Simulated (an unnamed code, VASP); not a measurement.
# Cross-check of ZrNiF6 between VASP and the unnamed code, part 3 of 3

Wanted: the spread between two codes on one cell, functional and k mesh. The cell is taken from a series of runs on this material, whose earlier steps may have relaxed, scaled, displaced or heated it; both programs get it as it stands.

VASP 6.6.1 and the unnamed code.

So far. Step 3 (VASP: single point, PBEsol, DFT+U, pair 1): The run ends at a pressure of -4.13 GPa, with forces up to 0.19 eV/Å.

## 6. VASP: single point, PBEsol, DFT+U, pair 2

Level of this step: PBEsol, DFT+U (Ni d 6 eV), spin-polarised from an antiferromagnetic start; plane waves and PAW (Zr_sv, Ni, F) (VASP).

The same cell, functional, mesh and smearing now go to VASP, with its own data sets.

INCAR

```
SYSTEM = ZrNiF6
PREC = Accurate
ENCUT = 520
EDIFF = 1E-06
NELM = 200
ISMEAR = -1
SIGMA = 0.05
LREAL = .FALSE.
ALGO = Normal
GGA = PS
NBANDS = 88
ISPIN = 2
MAGMOM = -0 0 1.77 -1.77 0.02 -0.02 0.02 -0.02 0.02 -0.02 0.02 -0.02 0.02 -0.02 0.02 -0.02
LDAU = .TRUE.
LDAUTYPE = 2
LDAUL = -1 2 -1
LDAUU = 0 6 0
LDAUJ = 0 0 0
LDAUPRINT = 1
LASPH = .TRUE.
LMAXMIX = 4
LORBIT = 11
LWAVE = .FALSE.
LCHARG = .FALSE.
ISIF = 2
GGA_COMPAT = .FALSE.
KPAR = 4
```

POSCAR

```
ZrNiF6
1.0
    0.0000000000      4.0754702800      4.0754702800
    4.0754702800      0.0000000000      4.0754702800
    8.1509405600      8.1509405600      0.0000000000
Zr Ni F
2 2 12
Direct
    0.0000000000      0.0000000000      0.0000000000
    0.0000000000      0.0000000000      0.5000000000
    0.5000000000      0.5000000000      0.2500000000
    0.5000000000      0.5000000000      0.7500000000
    0.7482297600      0.2517702400      0.1258851200
    0.7482297600      0.2517702400      0.6258851200
    0.2517702400      0.7482297600      0.3741148800
    0.2517702400      0.7482297600      0.8741148800
    0.2517702400      0.7482297600      0.1258851200
    0.2517702400      0.7482297600      0.6258851200
    0.7482297600      0.2517702400      0.3741148800
    0.7482297600      0.2517702400      0.8741148800
    0.2517702400      0.2517702400      0.3741148800
    0.2517702400      0.2517702400      0.8741148800
    0.7482297600      0.7482297600      0.1258851200
    0.7482297600      0.7482297600      0.6258851200
```

KPOINTS

```
Automatic mesh
0
Gamma
6 6 3
0 0 0
```

Potentials, in the order of the species: Zr_sv, Ni and F (PBE family, release 64).

Command:

```bash
mpirun -np 4 vasp_std
```

Numbers of over 12 decimals in the logs are rounded to 6 here.

Output:

```text
[banner, memory and clock lines left out]
running    4 mpi-ranks, on    1 nodes
[...]
[... a notice as in an earlier step ...]

 LDA part: xc-table for (Slater+PW92), standard interpolation
 [... a notice as in an earlier step ...]

 POSCAR, INCAR and KPOINTS ok, starting setup
[...]
entering main loop
       N       E                     dE             d eps       ncg     rms          rms(c)
DAV:   1     0.151498922543E+04    0.15150E+04   -0.63949E+04  5632   0.148E+03
DAV:   2     0.909047593952E+02   -0.14241E+04   -0.13062E+04  6176   0.417E+02
DAV:   3    -0.976926995792E+02   -0.18860E+03   -0.18375E+03  6600   0.169E+02
DAV:   4    -0.106072438343E+03   -0.83797E+01   -0.83213E+01  8312   0.354E+01
[...]
DAV:  16    -0.986548967391E+02   -0.10477E-04   -0.28642E-05  6864   0.487E-02    0.619E-03
DAV:  17    -0.986548977772E+02   -0.10382E-05   -0.29948E-06  5480   0.150E-02    0.569E-03
DAV:  18    -0.986548979430E+02   -0.16577E-06   -0.99277E-07  4136   0.757E-03
   1 F= -.98654898E+02 E0= -.98654898E+02  d E =-.348596E-10  mag=    -0.0000
```

Parts of OUTCAR (step 6):

```text
  Total      -11.0915797    -11.0915797    -11.0915797     -0.0002146      0.0002146      0.0002146
  in kB      -65.6312694    -65.6312694    -65.6312694     -0.0012699      0.0012699      0.0012699
  external PRESSURE =     -65.6312694 kB  Pullay stress =       0.0000000 kB

 POSITION                                       TOTAL-FORCE (eV/Angst)
 -----------------------------------------------------------------------------------
      0.00000      0.00000      0.00000        -0.000000      0.000000     -0.000000
      4.07547      4.07547      0.00000        -0.000000      0.000000      0.000000
      4.07547      4.07547      4.07547        -0.000000      0.000000      0.000000
      8.15094      8.15094      4.07547        -0.000000     -0.000000      0.000000
      2.05216      4.07547      4.07547        -0.399822     -0.000244      0.000244
      6.12763      8.15094      4.07547        -0.399822     -0.000244      0.000244
      6.09878      4.07547      4.07547         0.399822      0.000244     -0.000244
     10.17425      8.15094      4.07547         0.399822      0.000244     -0.000244
      4.07547      2.05216      4.07547        -0.000244     -0.399822      0.000244
      8.15094      6.12763      4.07547        -0.000244     -0.399822      0.000244
      4.07547      6.09878      4.07547         0.000244      0.399822     -0.000244
      8.15094     10.17425      4.07547         0.000244      0.399822     -0.000244
      4.07547      4.07547      2.05216         0.000244      0.000244     -0.399822
      8.15094      8.15094      2.05216         0.000244      0.000244     -0.399822
      4.07547      4.07547      6.09878        -0.000244     -0.000244      0.399822
      8.15094      8.15094      6.09878        -0.000244     -0.000244      0.399822
 -----------------------------------------------------------------------------------
    total drift:                                0.000000      0.000000     -0.000000

  FREE ENERGIE OF THE ION-ELECTRON SYSTEM (eV)
  ---------------------------------------------------
  free  energy   TOTEN  =       -98.6548979430 eV

  energy  without entropy=      -98.6548979430  energy(sigma->0) =      -98.65489794

 magnetization (x)
# of ion       s       p       d       tot
------------------------------------------
    1        0.000   0.000   0.000   0.000
    2        0.000   0.000   0.000   0.000
    3        0.006   0.005   1.870   1.881
    4       -0.006  -0.005  -1.870  -1.881
    5        0.002   0.015   0.000   0.017
    6       -0.002  -0.015   0.000  -0.017
    7        0.002   0.015   0.000   0.017
    8       -0.002  -0.015   0.000  -0.017
    9        0.002   0.015   0.000   0.017
   10       -0.002  -0.015   0.000  -0.017
   11        0.002   0.015   0.000   0.017
   12       -0.002  -0.015   0.000  -0.017
   13        0.002   0.015   0.000   0.017
[...]
--------------------------------------------------
tot          0.000   0.000   0.000   0.000

[... 1 part as in an earlier step ...]

[... 2 further parts left out ...]
[key lines of the parts left out:]
E-fermi :  -1.5801
```

The run ends at a pressure of -6.56 GPa, with forces up to 0.40 eV/Å.

## 7. Comparison

What differs besides the data sets and the points named for the pairs above, as far as they apply: the data sets hold 144 valence electrons in the unnamed code (on its default PAW (the set named soft_2) files) and 128 in VASP. Total energies have different zeros and are not compared.

Both answers:

```csv
quantity,unnamed code,VASP,difference
gap on the k mesh (eV),5.700,5.766,-0.066
moment on Ni4 (μB),-1.77,-1.88,+0.11
moment on Ni3 (μB),1.77,1.88,-0.11
```

A gap on the mesh is an upper bound, since the band edges may lie between its points.

## 8. Summary of results

```
difference in gap on the k mesh (single point, PBEsol, DFT+U, pair 1) : -0.057 eV
difference in gap on the k mesh (single point, PBEsol, DFT+U, pair 2) : -0.066 eV
```

The difference in gap on the k mesh is -0.066 eV (single point, PBEsol, DFT+U, pair 2). The data sets hold unlike numbers of valence electrons (144 in the unnamed code and 128 in VASP), so part of the differences may come from the potentials. How closely two codes agree says nothing of how well the functional describes the real material.

[Lines on the potential files, build, host, timing and source positions are cut from VASP's logs without a mark.]

[Logs are printed without paths, hosts, clocks, repeated set-up lines and the standing remarks that a program may print on its own settings, such as how far it seeks lower states.]

[Hosts, paths, dates, database ids (printed as entryN), source tags and the programs' standing remarks are cut or masked in the printed files.]

[VASP runs that did not converge can be left out without a line of their own.]
